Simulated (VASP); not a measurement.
# ScPt (P4mm) in VASP: a series of runs

ScPt is run at these levels: r2SCAN; tasks: single point.

Everything below comes from runs of VASP 6.6.1. Logs are shortened: lines on timing, memory, paths and dates and some standing lists are left out, and cuts for length are marked.

**1. The cell of the first run**

It takes space group P4mm (No. 99, tetragonal). The conventional cell has a = 3.270 Å, b = 3.270 Å, c = 3.270 Å, α = 90.00°, β = 90.00°, γ = 90.00°. Within 3.6 Å of Sc (site symmetry 4mm) lie 8 Pt at 2.72 to 2.95 Å and 6 Sc at 3.27 Å. Pt (site symmetry 4mm) has 8 Sc at 2.72 to 2.95 Å and 6 Pt at 3.27 Å within 3.6 Å.

**2. Single point, r2SCAN**

File POSCAR:

```
ScPt
1.0
    3.2700000000      0.0000000000      0.0000000000
    0.0000000000      3.2700000000      0.0000000000
    0.0000000000      0.0000000000      3.2700000000
Sc Pt
1 1
Direct
    0.5611620795      0.5000000000      0.5000000000
    0.0000000000      0.0000000000      0.0000000000
```

File INCAR.step1:

```
PREC = Accurate ; ENCUT = 520
ISMEAR = 0 ; SIGMA = 0.15
LREAL = F ; LASPH = T
NELM = 100 ; NBANDS = 18
GGA = PE ; ALGO = Normal
EDIFF = 1E-4 ; LWAVE = T
LCHARG = F
```

File INCAR.step2:

```
PREC = Accurate ; ENCUT = 520
EDIFF = 1E-6 ; ISMEAR = 0
SIGMA = 0.15 ; LREAL = F
LASPH = T ; NELM = 100
ALGO = Normal ; ISIF = 2
LWAVE = F ; LCHARG = F
METAGGA = R2SCAN ; LMIXTAU = T
NBANDS = 18 ; ISTART = 1
```

File KPOINTS:

```
Automatic mesh
0
Gamma
  14 14 14
```

Potentials or basis: VASP PAW PBE potentials, release 64 (Sc_sv, Pt).

Run with:

```bash
$ cat potpaw_PBE.64/Sc_sv/POTCAR potpaw_PBE.64/Pt/POTCAR > POTCAR
$ cp INCAR.step1 INCAR
$ mpirun -np 1 vasp_std > vasp.out
$ cp INCAR.step2 INCAR
$ mpirun -np 1 vasp_std > vasp.out
```

OUTCAR:

```text
PREC = Accurate
   ENCUT = 520
   EDIFF = 1E-6
   ISMEAR = 0
   LREAL = F
   LASPH = T
   NELM = 100
   ISIF = 2
   METAGGA = R2SCAN
   ISTART = 1

 ion  position               nearest neighbor table
   1  0.561  0.500  0.500-   2 2.72   2 2.72   2 2.72   2 2.72   2 2.95   2 2.95   2 2.95   2 2.95

   2  0.000  0.000  0.000-   1 2.72   1 2.72   1 2.72   1 2.72   1 2.95   1 2.95   1 2.95   1 2.95

  LATTYP: Found a simple cubic cell.
 ALAT       =     3.2700000000

  Lattice vectors:

 A1 = (   3.2700000000,   0.0000000000,   0.0000000000)
 A2 = (   0.0000000000,   3.2700000000,   0.0000000000)
 A3 = (   0.0000000000,   0.0000000000,   3.2700000000)

Analysis of symmetry for initial positions (statically):
=====================================================================
 Subroutine PRICEL returns:
 Original cell was already a primitive cell.

 Routine SETGRP: Setting up the symmetry group for a
 simple cubic supercell.

 Subroutine GETGRP returns: Found  8 space group operations
 (whereof  8 operations were pure point group operations)
 out of a pool of 48 trial point group operations.

The static configuration has the point symmetry C_4v.

Analysis of symmetry for dynamics (positions and initial velocities):
=====================================================================
 Subroutine PRICEL returns:
 Original cell was already a primitive cell.

 Routine SETGRP: Setting up the symmetry group for a
 simple cubic supercell.

 Subroutine GETGRP returns: Found  8 space group operations
 (whereof  8 operations were pure point group operations)
 out of a pool of 48 trial point group operations.

The dynamic configuration has the point symmetry C_4v.

 Subroutine INISYM returns: Found  8 space group operations
 (whereof  8 operations are pure point group operations),
 and found     1 'primitive' translations

----------------------------------------------------------------------------------------

                                     Primitive cell

  volume of cell :      34.9658

  direct lattice vectors                    reciprocal lattice vectors
     3.270000000  0.000000000  0.000000000     0.305810398  0.000000000  0.000000000
     0.000000000  3.270000000  0.000000000     0.000000000  0.305810398  0.000000000
     0.000000000  0.000000000  3.270000000     0.000000000  0.000000000  0.305810398

  length of vectors
     3.270000000  3.270000000  3.270000000     0.305810398  0.305810398  0.305810398

  position of ions in fractional coordinates (direct lattice)
     0.561162080  0.500000000  0.500000000
     0.000000000  0.000000000  0.000000000

  ion indices of the primitive-cell ions
   primitive index   ion index
                 1           1
                 2           2

----------------------------------------------------------------------------------------

 KPOINTS: Automatic mesh

Automatic generation of k-mesh.
 Grid dimensions read from file:
 generate k-points for:   14   14   14

 Generating k-lattice:

  Cartesian coordinates                     Fractional coordinates (reciprocal lattice)
     0.021843600  0.000000000  0.000000000     0.071428571  0.000000000  0.000000000
     0.000000000  0.021843600  0.000000000     0.000000000  0.071428571  0.000000000
     0.000000000  0.000000000  0.021843600     0.000000000  0.000000000  0.071428571

  Length of vectors
     0.021843600  0.021843600  0.021843600

  Shift w.r.t. Gamma in fractional coordinates (k-lattice)
     0.000000000  0.000000000  0.000000000

 Subroutine IBZKPT returns following result:
 ===========================================

 Found    288 irreducible k-points:

 Following reciprocal coordinates:
            Coordinates               Weight
  0.000000  0.000000  0.000000      1.000000
  0.071429  0.000000  0.000000      2.000000
  0.000000  0.071429  0.000000      4.000000
  0.142857  0.000000  0.000000      2.000000
  0.000000  0.142857  0.000000      4.000000
  0.214286  0.000000  0.000000      2.000000
[... 16 lines left out ...]
  0.071429  0.000000  0.214286      8.000000
  0.285714  0.071429  0.000000      8.000000
 [... further k-points ...]
   k-points           NKPTS =    288   k-points in BZ     NKDIM =    288   number of bands    NBANDS=     18
   number of dos      NEDOS =    301   number of ions     NIONS =      2
   total plane-waves  NPLWV =  13824
   dimension x,y,z NGX =    24 NGY =   24 NGZ =   24
   dimension x,y,z NGXF=    48 NGYF=   48 NGZF=   48
   ions per type =               1   1
   NGX,Y,Z   is equivalent  to a cutoff of  12.20, 12.20, 12.20 a.u.
   NGXF,Y,Z  is equivalent  to a cutoff of  24.40, 24.40, 24.40 a.u.
 SYSTEM =  unknown system
   PREC   = accura    normal or accurate (medium, high low for compatibility)
   ISTART =      1    job   : 0-new  1-cont  2-samecut
   ICHARG =      0    charge: 1-file 2-atom 10-const
   ISPIN  =      1    spin polarized calculation?
   LNONCOLLINEAR =      F non collinear calculations
   LSORBIT =      F    spin-orbit coupling
   LASPH  =      T    aspherical Exc in radial PAW
   ENCUT  =  520.0 eV  38.22 Ry    6.18 a.u.   6.08  6.08  6.08*2*pi/ulx,y,z
   NELM   =    100;   NELMIN=  2; NELMDL=  0     # of ELM steps
   EDIFF  = 0.1E-05   stopping-criterion for ELM
   LREAL  =      F    real-space projection
   EDIFFG = 0.1E-04   stopping-criterion for IOM
   NSW    =      0    number of steps for IOM
   IBRION =     -1    ionic relax: 0-MD 1-quasi-New 2-CG
   NFREE  =      0    steps in history (QN), initial steepest desc. (CG)
   ISIF   =      2    stress and relaxation
   ISYM   =      2    0-nonsym 1-usesym 2-fastsym
   POTIM  = 0.5000    time-step for ionic-motion
   TEBEG  =    0.0;   TEEND  =   0.0 temperature during run
   PSTRESS=    0.0 pullay stress
   NELECT =      21.0000    total number of electrons
   NUPDOWN=      -1.0000    fix difference up-down
   EMIN   =  10.00;   EMAX   =-10.00  energy-range for DOS
   EFERMI =   0.00;   METHOD = LEGACY
   ISMEAR =     0;   SIGMA  =   0.15  broadening in eV -4-tet -1-fermi 0-gaus
   EFERMI_NEDOS =   21; number of points for ismear=-14 and -15
   IALGO  =     38    algorithm
   IMIX   =      4    mixing-type and parameters
     AMIX     =   0.40;   BMIX     =  1.00
     AMIX_MAG =   1.60;   BMIX_MAG =  1.00
  volume/ion in A,a.u.               =      17.48       117.98
  Fermi-wavevector in a.u.,A,eV,Ry     =   1.381233  2.610151 25.957245  1.907804
  Thomas-Fermi vector in A             =   2.506036
   LORBIT       =      0    0 simple, 1 ext, 2 COOP (PROOUT), +10 PAW based schemes
   METAGGA = R2SCAN    functional components
   LHFCALC =     F    Hartree Fock is set to
   AEXX    =    0.0000 exact exchange contribution
   IVDW    =     0    specifies the selected vdW correction
   LEPSILON=     F    determine dielectric tensor
   LRPA    =     F    only Hartree local field effects (RPA)
 non-spin polarized calculation
 Gauss-broadening in eV      SIGMA  =   0.15
  energy-cutoff  :      520.00
  volume of cell :       34.97
 maximum number of plane-waves:       968
   NGX = 13   NGY = 13   NGZ = 13

 number of electron      20.9999993 magnetization

 Free energy of the ion-electron system (eV)
  ---------------------------------------------------
  ext. energy  EPLUGINS =         0.00000000
  ---------------------------------------------------
  free energy    TOTEN  =       -65.42249557 eV

  energy without entropy =      -65.41198361  energy(sigma->0) =      -65.41723959

 E-fermi :   8.0232     XC(G=0): -12.8945

 val. band max:        8.0176445975   @ k =   0.5000   0.4286   0.0000
 cond. band min:       8.0275459913   @ k =   0.1429   0.4286   0.3571
 fundamental gap:      0.0099013938
 Fermi energy:         8.0231861201

 k-point     1 :       0.0000    0.0000    0.0000
  band No.  band energies     occupation
      1     -43.9206      2.00000
      2     -21.4951      2.00000
      3     -21.4823      2.00000
      4     -21.4823      2.00000
      5      -0.4915      2.00000
      6       2.4604      2.00000
[... 10 lines left out ...]
     17      15.6788      0.00000
     18      16.0903      0.00000

 k-point     2 :       0.0714    0.0000    0.0000
  band No.  band energies     occupation
      1     -43.9195      2.00000
      2     -21.5073      2.00000
      3     -21.4817      2.00000
      4     -21.4817      2.00000
      5      -0.3942      2.00000
      6       2.4931      2.00000
[... 10 lines left out ...]
     17      15.9984      0.00000
     18      15.9984      0.00000

 k-point     3 :       0.0000    0.0714    0.0000
  band No.  band energies     occupation
      1     -43.9195      2.00000
      2     -21.4952      2.00000
      3     -21.4938      2.00000
      4     -21.4818      2.00000
      5      -0.3934      2.00000
      6       2.5147      2.00000
[... 10 lines left out ...]
     17      16.0126      0.00000
     18      16.3417      0.00000

 k-point     4 :       0.1429    0.0000    0.0000
  band No.  band energies     occupation
      1     -43.9164      2.00000
      2     -21.5412      2.00000
      3     -21.4799      2.00000
      4     -21.4799      2.00000
      5      -0.1103      2.00000
      6       2.5878      2.00000
[... 375 lines left out ...]
      4     -21.4883      2.00000
      5       0.4274      2.00000
      6       2.8489      2.00000
[... 10 lines left out ...]
     17      17.4545      0.00000
     18      18.1036      0.00000

 k-point    23 :       0.0714    0.0000    0.2143
  band No.  band energies     occupation
      1     -43.9108      2.00000
      2     -21.5769      2.00000
      3     -21.5006      2.00000
      4     -21.4771      2.00000
      5       0.4269      2.00000
      6       2.8332      2.00000
[... 10 lines left out ...]
     17      17.4352      0.00000
     18      18.1022      0.00000

 k-point    24 :       0.2857    0.0714    0.0000
  band No.  band energies     occupation
      1     -43.9059      2.00000
      2     -21.6414      2.00000
      3     -21.4856      2.00000
      4     -21.4736      2.00000
      5       0.9629      2.00000
      6       2.9489      2.00000
[... 10 lines left out ...]
     17      18.5361      0.00000
     18      19.2640      0.00000

 [... further k-points ...]

------------------------ aborting loop because EDIFF is reached ----------------------------------------

  FORCE on cell =-STRESS in cart. coord.  units (eV):
  Direction    XX          YY          ZZ          XY          YZ          ZX
  --------------------------------------------------------------------------------------
  -------------------------------------------------------------------------------------
  Total        0.8786146      1.0403921      1.0403921      0.0000000      0.0000000      0.0000000
  in kB       40.2592578     47.6721091     47.6721091      0.0000000      0.0000000      0.0000000
  external PRESSURE =      45.2011587 kB  Pullay stress =       0.0000000 kB

 VOLUME and BASIS-vectors are now :
 -----------------------------------------------------------------------------
  energy-cutoff  :      520.00
  volume of cell :       34.97
      direct lattice vectors                 reciprocal lattice vectors
     3.270000000  0.000000000  0.000000000     0.305810398  0.000000000  0.000000000
     0.000000000  3.270000000  0.000000000     0.000000000  0.305810398  0.000000000
     0.000000000  0.000000000  3.270000000     0.000000000  0.000000000  0.305810398

 POSITION                                       TOTAL-FORCE (eV/Angst)
 -----------------------------------------------------------------------------------
      1.83500      1.63500      1.63500        -0.823375     -0.000000      0.000000
      0.00000      0.00000      0.00000         0.823375      0.000000     -0.000000
 -----------------------------------------------------------------------------------
    total drift:                               -0.001994      0.000000     -0.000000

  FREE ENERGIE OF THE ION-ELECTRON SYSTEM (eV)
  ---------------------------------------------------
  free  energy   TOTEN  =       -65.4224955694 eV

  energy  without entropy=      -65.4119836071  energy(sigma->0) =      -65.41723959
```

Wall time 7.8 min (1 thread of Intel Xeon 8259CL, shared host); peak memory 0.3 GiB.

Results:

```yaml
Free_energy: -65.4225 eV
Pressure: 4.5 GPa
Largest_force: 0.823 eV/Å
Band_gap_on_the_k_mesh: zero (an odd number of electrons rules out a gap without spin polarisation)
```

Forces in eV/Å, atoms in the order of the input:
```
Sc  -0.823  0.000  0.000
Pt   0.823  0.000  0.000
```

Stress tensor (GPa, compression positive):
```
4.03 0.00 0.00
0.00 4.77 0.00
0.00 0.00 4.77
```

Caveat: the cell differs from its parent crystal (all Sc atoms moved -0.200 Å, as atom 1 towards its neighbour atom 1 (Sc) at 3.270 Å); the cell stands under pressure; the PAW data sets were made with another functional, which shifts forces and pressure a little; spin-orbit coupling is left out, which moves the levels of the heavy elements.

**3. Single point, r2SCAN**

Changes to POSCAR since step 2:

```diff
@@ -8,3 +8,3 @@
 Direct
-    0.5611620795      0.5000000000      0.5000000000
+    0.4541284404      0.5000000000      0.5000000000
     0.0000000000      0.0000000000      0.0000000000
```

File INCAR.step1:

```
SYSTEM = ScPt
ALGO = Normal
EDIFF = 1E-4
ENCUT = 520
GGA = PE
ISMEAR = 0
LASPH = .True.
LCHARG = .False.
LREAL = .False.
LWAVE = .True.
NBANDS = 18
NELM = 80
PREC = Accurate
SIGMA = 0.15
```

File INCAR.step2:

```
SYSTEM = ScPt
ALGO = Normal
EDIFF = 1E-7
ENCUT = 520
ISIF = 2
ISMEAR = 0
ISTART = 1
LASPH = .True.
LCHARG = .False.
LMIXTAU = .True.
LREAL = .False.
LWAVE = .False.
METAGGA = R2SCAN
NBANDS = 18
NELM = 80
PREC = Accurate
SIGMA = 0.15
```

File KPOINTS:

```
k-points
0
Gamma
  14 14 14
  0 0 0
```

Potentials or basis: VASP PAW PBE potentials, release 64 (Sc_sv, Pt).

Run with:

```bash
$ cat potpaw_PBE.64/Sc_sv/POTCAR potpaw_PBE.64/Pt/POTCAR > POTCAR
$ cp INCAR.step1 INCAR
$ mpirun -np 1 vasp_std > vasp.out
$ cp INCAR.step2 INCAR
$ mpirun -np 1 vasp_std > vasp.out
```

OUTCAR:

```text
SYSTEM = ScPt
   EDIFF = 1E-7
   ENCUT = 520
   ISIF = 2
   ISMEAR = 0
   ISTART = 1
   LASPH = .True.
   LREAL = .False.
   METAGGA = R2SCAN
   NELM = 80
   PREC = Accurate

 ion  position               nearest neighbor table
   1  0.454  0.500  0.500-   2 2.75   2 2.75   2 2.75   2 2.75   2 2.92   2 2.92   2 2.92   2 2.92

   2  0.000  0.000  0.000-   1 2.75   1 2.75   1 2.75   1 2.75   1 2.92   1 2.92   1 2.92   1 2.92

  LATTYP: Found a simple cubic cell.
 ALAT       =     3.2700000000

[... 694 lines left out ...]

  FORCE on cell =-STRESS in cart. coord.  units (eV):
  Direction    XX          YY          ZZ          XY          YZ          ZX
  --------------------------------------------------------------------------------------
  -------------------------------------------------------------------------------------
  Total        0.7591840      0.8462908      0.8462908      0.0000000      0.0000000      0.0000000
  in kB       34.7867923     38.7781384     38.7781384      0.0000000      0.0000000      0.0000000
  external PRESSURE =      37.4476897 kB  Pullay stress =       0.0000000 kB

 VOLUME and BASIS-vectors are now :
 -----------------------------------------------------------------------------
  energy-cutoff  :      520.00
  volume of cell :       34.97
      direct lattice vectors                 reciprocal lattice vectors
     3.270000000  0.000000000  0.000000000     0.305810398  0.000000000  0.000000000
     0.000000000  3.270000000  0.000000000     0.000000000  0.305810398  0.000000000
     0.000000000  0.000000000  3.270000000     0.000000000  0.000000000  0.305810398

 POSITION                                       TOTAL-FORCE (eV/Angst)
 -----------------------------------------------------------------------------------
      1.48500      1.63500      1.63500         0.601423     -0.000000      0.000000
      0.00000      0.00000      0.00000        -0.601423      0.000000     -0.000000
 -----------------------------------------------------------------------------------
    total drift:                               -0.003650      0.000000     -0.000001

  FREE ENERGIE OF THE ION-ELECTRON SYSTEM (eV)
  ---------------------------------------------------
  free  energy   TOTEN  =       -65.4581116047 eV

  energy  without entropy=      -65.4476030087  energy(sigma->0) =      -65.45285731
```

OUTCAR.step1:

```text
SYSTEM = ScPt
   EDIFF = 1E-4
   ENCUT = 520
   GGA = PE
   ISMEAR = 0
   LASPH = .True.
   LREAL = .False.
[... 725 lines left out ...]
      1.48500      1.63500      1.63500         0.602792      0.000000     -0.000000
      0.00000      0.00000      0.00000        -0.602792     -0.000000      0.000000
 -----------------------------------------------------------------------------------
    total drift:                               -0.002874      0.000000     -0.000001

  FREE ENERGIE OF THE ION-ELECTRON SYSTEM (eV)
  ---------------------------------------------------
  free  energy   TOTEN  =       -14.7192311710 eV

  energy  without entropy=      -14.7075133162  energy(sigma->0) =      -14.71337224
```

Wall time 9.9 min (1 thread of Intel Xeon 8259CL, shared host); peak memory 0.3 GiB.

What came out:

| Quantity | Value |
| --- | --- |
| Free energy | -65.4581 eV |
| Pressure | 3.7 GPa |
| Largest force | 0.601 eV/Å |
| Band gap on the k mesh | zero (an odd number of electrons rules out a gap without spin polarisation) |

Forces on the atoms (eV/Å):
```
Sc   0.601  0.000  0.000
Pt  -0.601  0.000  0.000
```

Levels at points of the mesh, in eV from the Fermi level:
```tsv
k point	band 8	band 9	band 10	band 11	band 12	band 13
(0.00, 0.00, 0.00)	-3.06	-2.98	-2.98	1.56	1.77	3.63
(0.50, 0.00, 0.00)	-3.44	-3.40	-2.67	-0.98	0.21	1.35
(0.00, 0.50, 0.00)	-3.48	-3.38	-2.65	-0.98	0.25	1.41
(0.50, 0.50, 0.00)	-4.11	-1.68	-0.83	0.20	0.27	2.32
(0.00, 0.50, 0.50)	-4.05	-1.69	-0.89	0.24	0.24	2.15
(0.50, 0.50, 0.50)	-1.63	-1.62	-1.48	-1.44	-1.44	3.21
```

Caveat: the cell differs from its parent crystal (all Sc atoms moved +0.150 Å, as atom 1 towards its neighbour atom 1 (Sc) at 3.270 Å); the cell stands under pressure; the PAW data sets were made with another functional, which shifts forces and pressure a little; spin-orbit coupling is left out, which moves the levels of the heavy elements.
